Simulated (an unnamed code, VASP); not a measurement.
# Ba6Mg23 (Fm-3m) in two plane-wave programs

Aim: how closely do two programs agree when they are given the same cell, functional and k mesh? Of the first pair: The structure shown is the start of the unnamed-code relaxation below; VASP solves that cell, so the two are compared at the walk's first step.

Calculated with the unnamed code; plane waves, with VASP 6.6.1 beside it; LDA.

### Step 1. Set-up

Symmetry: Fm-3m, No. 225, cubic system. Conventional cell: a = 15.194 Å, b = 15.194 Å, c = 15.194 Å, α = 90.00°, β = 90.00°, γ = 90.00°. Ba has 12 Mg at 3.66 to 3.85 Å nearest. Nearest to Mg lie 7 Mg at 3.24 to 3.31 Å and 3 Ba at 3.66 Å. Mg has 9 Mg at 3.11 to 3.25 Å and 3 Ba at 3.85 Å nearest. Nearest to Mg lie 8 Mg at 3.11 to 3.31 Å and 4 Ba at 3.84 Å. Mg has 8 Mg at 3.24 Å nearest. Farther neighbours are not listed.

### Step 2. The unnamed code: relaxation, LDA

The unnamed code runs on its default PAW (the set named soft_2) files.

The two programs are compared at the cell with which this relaxation starts, whose forces are those of its first step.

The input, input.yaml:

```yaml
crystal:
  lattice:
    - [0.0, 7.596951, 7.596951]
    - [7.596951, 0.0, 7.596951]
    - [7.596951, 7.596951, 0.0]
  atoms:
    - { symbol: Ba, position: [0.21081529, 0.78918471, 0.21081529] }
    - { symbol: Ba, position: [0.21081529, 0.78918471, 0.78918471] }
    - { symbol: Ba, position: [0.21081529, 0.21081529, 0.78918471] }
    - { symbol: Ba, position: [0.78918471, 0.21081529, 0.21081529] }
    - { symbol: Ba, position: [0.78918471, 0.78918471, 0.21081529] }
    - { symbol: Ba, position: [0.78918471, 0.21081529, 0.78918471] }
    - { symbol: Mg, position: [0.62303953, 0.62303953, 0.62303953] }
    - { symbol: Mg, position: [0.17747574, 0.46757278, 0.17747574] }
    - { symbol: Mg, position: [0.0, 0.5, 0.5] }
    - { symbol: Mg, position: [0.5, 0.5, 0.5] }
    - { symbol: Mg, position: [0.82252426, 0.82252426, 0.82252426] }
    - { symbol: Mg, position: [0.82252426, 0.82252426, 0.53242722] }
    - { symbol: Mg, position: [0.17747574, 0.17747574, 0.46757278] }
    - { symbol: Mg, position: [0.62303953, 0.62303953, 0.13088141] }
    - { symbol: Mg, position: [0.37696047, 0.86911859, 0.37696047] }
    - { symbol: Mg, position: [0.5, 0.5, 0.0] }
    - { symbol: Mg, position: [0.13088141, 0.62303953, 0.62303953] }
    - { symbol: Mg, position: [0.86911859, 0.37696047, 0.37696047] }
    - { symbol: Mg, position: [0.82252426, 0.53242722, 0.82252426] }
    - { symbol: Mg, position: [0.17747574, 0.17747574, 0.17747574] }
    - { symbol: Mg, position: [0.46757278, 0.17747574, 0.17747574] }
    - { symbol: Mg, position: [0.5, 0.0, 0.5] }
    - { symbol: Mg, position: [0.62303953, 0.13088141, 0.62303953] }
    - { symbol: Mg, position: [0.37696047, 0.37696047, 0.37696047] }
    - { symbol: Mg, position: [0.37696047, 0.37696047, 0.86911859] }
    - { symbol: Mg, position: [0.5, 0.0, 0.0] }
    - { symbol: Mg, position: [0.53242722, 0.82252426, 0.82252426] }
    - { symbol: Mg, position: [0.0, 0.5, 0.0] }
    - { symbol: Mg, position: [0.0, 0.0, 0.5] }
basis:
  ecutwfc: 420
  xc_grid: 2
hamiltonian:
  xc: lda
kpoints:
  mp_grid: { grid: [5, 5, 5] }
scf:
  occupations: { method: fermi_dirac, width: 0.05 }
  max_iter: 150
output:
  forces: true
  stress: true
relax:
  f_tol: 0.01
  max_steps: 60
  cell: {}
checkpoint:
  write: "../lda.run"
  compress: false
  write_wavefunctions: false
  write_every: 100000
```

Command:

```sh
$ dft run input.yaml --threads 4 --pin off --max-ram 5652MiB --backend cpu --events-out ev --progress --plain --runs-dir out
```

Numbers of over 12 decimals in the logs are rounded to 6 here.

The program printed:

```text
Engine: dft, aarch64-unknown-linux-gnu
Pseudopotentials: kind: paw
Pseudopotential: Ba, paw, valence charge 10, recommended cutoff 420 eV (normal), Ba.paw
Pseudopotential: Mg, paw, valence charge 10, recommended cutoff 420 eV (normal), Mg.paw
Functional definition: SPW92
  exchange = slater_x
  correlation = pw_c
Crystal: 29 atoms, lattice volume = 876.896 Å³
Basis set: ecut = 420 eV, 17153 PW (Γ), exchange–correlation on 144×144×144 points (8 copies of the dense FFT grid, shifted against one another)
Bands: 174, of which v1, the nominal top of the filled ones, is band 145 counted from 1 (144 counted from 0)
Symmetry: 48 space group operations
Space group: Fm-3m (ITA 225), of the structure as read, at distance tolerance 9.6e-5 Å
k-points: 10 of 125
Non-local potential: Ba, projectors of the file, l = 0: 3, l = 1: 2, l = 2: 2, l = 3: 2
Non-local potential: Mg, projectors of the file, l = 0: 3, l = 1: 2, l = 2: 1
PAW form: soft (Blöchl's): semilocal exchange-correlation on the pseudo side does not see the compensation charge
PAW frozen core: Ba, regenerated for the run's functional, and the local potential with it (the file was generated under x = pbe(κ = 0.804, μ = 0.219515), c = pbe(β = 0.066725))
PAW frozen core: Mg, regenerated for the run's functional, and the local potential with it (the file was generated under x = pbe(κ = 0.804, μ = 0.219515), c = pbe(β = 0.066725))
PAW one-centre angular grid: Ba, 194 points (default); XC on 64 Gauss nodes
PAW one-centre angular grid: Mg, 110 points (default); XC on 64 Gauss nodes
Initial density: superposition of atomic densities (neutral atoms: chi_scale 0, normalization atom), corrected by the library's trained network
Initial wavefunctions: pseudopotential atomic-orbital guess
Functional: x = slater, c = lda
SCF iter   1: F=—  HF=-78416.748955 eV  |F-HF|=—  |Δ(HF+E_count)|=         —  Δρ=5.32e-3  dr2=2.13e-1  ethr=1.77e-3  ⟨swp⟩=9.9  Hψ=8154  notcnv=0  defer=26
preconditioner: auto → Kerker (q_TF=auto, 2.269 Å⁻¹)  [metal: Δε(μ)=0.002 eV  Ē_g=3.641 eV  σ=0.050 eV  W_gap=0.01  n_scr=168 (ndim 8)  ℏωp=9.5 eV  f_vac=0.000  D(μ)=20.70/eV (n_scr^D=136)]
SCF iter   2: F=—  HF=-78416.659015 eV  |F-HF|=—  |Δ(HF+E_count)|=   8.99e-2  Δρ=2.24e-3  dr2=8.07e-2  ethr=7.33e-5  ⟨swp⟩=2.0  Hψ=3443  notcnv=0  defer=74
SCF iter   3: F=—  HF=-78416.646771 eV  |F-HF|=—  |Δ(HF+E_count)|=   1.22e-2  Δρ=6.91e-4  dr2=1.52e-2  ethr=2.78e-5  ⟨swp⟩=2.9  Hψ=3023  notcnv=0  defer=74
SCF iter   4: F=—  HF=-78416.644736 eV  |F-HF|=—  |Δ(HF+E_count)|=   2.03e-3  Δρ=1.00e-4  dr2=2.18e-4  ethr=5.24e-6  ⟨swp⟩=2.0  Hψ=1871  notcnv=0  defer=74
SCF iter   5: F=—  HF=-78416.644727 eV  |F-HF|=—  |Δ(HF+E_count)|=   9.13e-6  Δρ=2.44e-5  dr2=1.02e-5  ethr=7.51e-8  ⟨swp⟩=2.0  Hψ=3039  notcnv=0  defer=74
SCF iter   6: F=—  HF=-78416.644510 eV  |F-HF|=—  |Δ(HF+E_count)|=   2.17e-4  Δρ=7.18e-6  dr2=1.03e-6  ethr=3.50e-9  ⟨swp⟩=2.0  Hψ=3134  notcnv=0  defer=75
SCF iter   7: F=-78416.644510 eV  HF=-78416.644510 eV  |F-HF|=6.39e-8  |Δ(HF+E_count)|=   1.68e-7  Δρ=2.71e-6  dr2=8.08e-8  ethr=3.45e-11  ⟨swp⟩=3.0  Hψ=7826  notcnv=0
SCF 1 converged in 7 iterations: F = -78416.644510 eV  dr2 = 8.08e-8
  greatest PAW one-centre occupation: 1.000 electrons in one spin orbital (limit 2), on the Mg atom at site 26 (counted from 0), in its partial waves of l = 1
relax step   1: F+E_penalty+E_count = -78416.64450990 eV  Δ(F+E_penalty+E_count) = +0.000e0 eV  max|allowed force component| = 1.045e-1 eV/Å  Δτ_max = 0.0000 Å  P = -1.810 GPa  Ω = 876.896 Å³  (7 SCF iters, dr2 threshold 1.00e-7 eV, accepted)
[...]
relax step   3: F+E_penalty+E_count = -78417.02653637 eV  Δ(F+E_penalty+E_count) = -3.148e-2 eV  max|allowed force component| = 6.024e-3 eV/Å  Δτ_max = 0.0163 Å  P = +0.067 GPa  Ω = 814.006 Å³  energy of the carried Pulay correction = +1.011e-3 eV  (6 SCF iters, dr2 threshold 7.28e-7 eV, accepted)
[...]
relax step   4: F+E_penalty+E_count = -78417.02691031 eV  Δ(F+E_penalty+E_count) = -3.739e-4 eV  max|allowed force component| = 4.742e-4 eV/Å  Δτ_max = 0.0014 Å  P = -0.002 GPa  Ω = 815.865 Å³  energy of the carried Pulay correction = +9.800e-4 eV  (5 SCF iters, dr2 threshold 1.13e-8 eV, accepted)
[...]
relax step   5: F+E_penalty+E_count = -78417.02614899 eV  Δ(F+E_penalty+E_count) = +7.613e-4 eV  max|allowed force component| = 4.576e-4 eV/Å  Δτ_max = 0.0000 Å  P = -0.003 GPa  Ω = 815.865 Å³  stress off target by 2.55e-3 GPa  SCF on the basis re-selected at this cell (its energy is not comparable with the rows above)  (4 SCF iters)
basis re-selected at this cell: Δ(F+E_penalty+E_count) = +7.613e-4 eV, ΔP = -0.001 GPa vs the last step (what re-selecting the basis moved, of the pressure what is left beyond the Pulay correction that the steps carried, after the strain that the cell walked since its last selection, with what the two solves' SCF thresholds leave and, on support functions, any second-order correction that the steps lacked; it is no m [...]
SCF converged after 4 iterations
Free energy (F): -78417.026149 eV
Harris-Foulkes:  -78417.026149 eV  (|F-HF|=0.00e0)
Internal energy: -78416.856523 eV  (E = F + TS)
E sigma→0 (E₀):  -78416.941336 eV
Entropy (-TS):   -0.169626 eV (-5.849 meV/atom)
Fermi energy:    6.153931 eV
--- Per-component energies (eV) ---
  E_band       = -8483.923472
  E_kinetic    = 2745.553336
  E_local      = -42285.510485  (includes V_loc(G=0)·N_el)
  E_nonlocal   = 2587.261497
  E_hartree    = 15510.972918
  E_xc         = -1648.680689
  E_vxc        = -1656.836203  (∫ρ·V_xc dr)
  E_paw        = -36587.868404  (= ΣΔE_a)
  E_vpaw       = -896.337766  (= ΣTr[D̂ρ^β])
  E_aug_tail   = 0.000002  (compensation charges beyond the density's cutoff)
  E_ewald      = -18743.740817
  E_core_change = 5.156119  (= ΣΔE_core)
  E_smearing   = -0.169626  (= −TS)
  E_closure    = -0.000000  (closes the sum)
  Σ components = -78417.026149   (vs F -78417.026149, Δ=0.00e0)
--- Forces (eV/Å), atoms counted from 1 ---
  atom   1  Ba     0.00000000    -0.00039380    -0.00000000
  atom   2  Ba     0.00039380    -0.00000000    -0.00000000
  atom   3  Ba     0.00000000    -0.00000000    -0.00039380
  atom   4  Ba    -0.00039380     0.00000000     0.00000000
  atom   5  Ba    -0.00000000     0.00000000     0.00039380
  atom   6  Ba    -0.00000000     0.00039380    -0.00000000
  atom   7  Mg    -0.00045761    -0.00045761    -0.00045761
  atom   8  Mg    -0.00024123     0.00024123    -0.00024123
  atom   9  Mg     0.00000000    -0.00000000    -0.00000000
  atom  10  Mg     0.00000000    -0.00000000     0.00000000
  atom  11  Mg    -0.00024123    -0.00024123    -0.00024123
  atom  12  Mg     0.00024123     0.00024123    -0.00024123
  atom  13  Mg    -0.00024123    -0.00024123     0.00024123
  atom  14  Mg     0.00045761     0.00045761    -0.00045761
  atom  15  Mg    -0.00045761     0.00045761    -0.00045761
  atom  16  Mg     0.00000000    -0.00000000     0.00000000
  atom  17  Mg    -0.00045761     0.00045761     0.00045761
  atom  18  Mg     0.00045761    -0.00045761    -0.00045761
  atom  19  Mg     0.00024123    -0.00024123     0.00024123
  atom  20  Mg     0.00024123     0.00024123     0.00024123
  atom  21  Mg     0.00024123    -0.00024123    -0.00024123
  atom  22  Mg     0.00000000    -0.00000000    -0.00000000
  atom  23  Mg     0.00045761    -0.00045761     0.00045761
  atom  24  Mg     0.00045761     0.00045761     0.00045761
  atom  25  Mg    -0.00045761    -0.00045761     0.00045761
  atom  26  Mg     0.00000000    -0.00000000     0.00000000
  atom  27  Mg    -0.00024123     0.00024123     0.00024123
  atom  28  Mg     0.00000000    -0.00000000     0.00000000
  atom  29  Mg     0.00000000    -0.00000000     0.00000000
  max |Σ_I F_I| component: 3.47e-18 eV/Å
--- Stress (GPa, compression-positive) ---
       -0.002550      -0.000000      -0.000000
       -0.000000      -0.002550      -0.000000
       -0.000000      -0.000000      -0.002550
  P = ⅓ Tr σ = -0.0026 GPa (-0.026 kbar)
--- Relaxed structure (4 steps of the walk, 4 accepted, 1 SCFs on fresh bases) ---
  F+E_penalty+E_count = -78417.02614899 eV   max|allowed force component| = 4.576e-4 eV/Å   (the final SCF, on the basis selected at the relaxed cell)
  cell:  # Å, volume = 815.8653 Å³
    - [0, 7.416451, 7.416451]
    - [7.416451, 0, 7.416451]
    - [7.416451, 7.416451, 0]
  atoms:
    - { symbol: Ba, position: [0.211468, 0.788532, 0.211468] }
    - { symbol: Ba, position: [0.211468, 0.788532, 0.788532] }
    - { symbol: Ba, position: [0.211468, 0.211468, 0.788532] }
    - { symbol: Ba, position: [0.788532, 0.211468, 0.211468] }
    - { symbol: Ba, position: [0.788532, 0.788532, 0.211468] }
    - { symbol: Ba, position: [0.788532, 0.211468, 0.788532] }
    - { symbol: Mg, position: [0.622035, 0.622035, 0.622035] }
    - { symbol: Mg, position: [0.176177, 0.471469, 0.176177] }
    - { symbol: Mg, position: [0.0, 0.5, 0.5] }
    - { symbol: Mg, position: [0.5, 0.5, 0.5] }
    - { symbol: Mg, position: [0.823823, 0.823823, 0.823823] }
    - { symbol: Mg, position: [0.823823, 0.823823, 0.528531] }
    - { symbol: Mg, position: [0.176177, 0.176177, 0.471469] }
    - { symbol: Mg, position: [0.622035, 0.622035, 0.133896] }
    - { symbol: Mg, position: [0.377965, 0.866104, 0.377965] }
    - { symbol: Mg, position: [0.5, 0.5, 0.0] }
    - { symbol: Mg, position: [0.133896, 0.622035, 0.622035] }
    - { symbol: Mg, position: [0.866104, 0.377965, 0.377965] }
    - { symbol: Mg, position: [0.823823, 0.528531, 0.823823] }
    - { symbol: Mg, position: [0.176177, 0.176177, 0.176177] }
    - { symbol: Mg, position: [0.471469, 0.176177, 0.176177] }
    - { symbol: Mg, position: [0.5, 0.0, 0.5] }
    - { symbol: Mg, position: [0.622035, 0.133896, 0.622035] }
    - { symbol: Mg, position: [0.377965, 0.377965, 0.377965] }
    - { symbol: Mg, position: [0.377965, 0.377965, 0.866104] }
    - { symbol: Mg, position: [0.5, 0.0, 0.0] }
    - { symbol: Mg, position: [0.528531, 0.823823, 0.823823] }
    - { symbol: Mg, position: [0.0, 0.5, 0.0] }
    - { symbol: Mg, position: [0, 0, 0.5] }
```

The job ended after 1.8 min (4 threads of Arm Neoverse V1, shared host; peak memory 3.2 GiB).

[end of part 1 of 3]

[Lines on the potential files, build, host, timing and source positions are cut from VASP's logs without a mark.]

[Logs are printed without paths, hosts, clocks, repeated set-up lines and the standing remarks that a program may print on its own settings, such as how far it seeks lower states.]

[Hosts, paths, dates, database ids (printed as entryN), source tags and the programs' standing remarks are cut or masked in the printed files.]

[VASP runs that did not converge can be left out without a line of their own.]
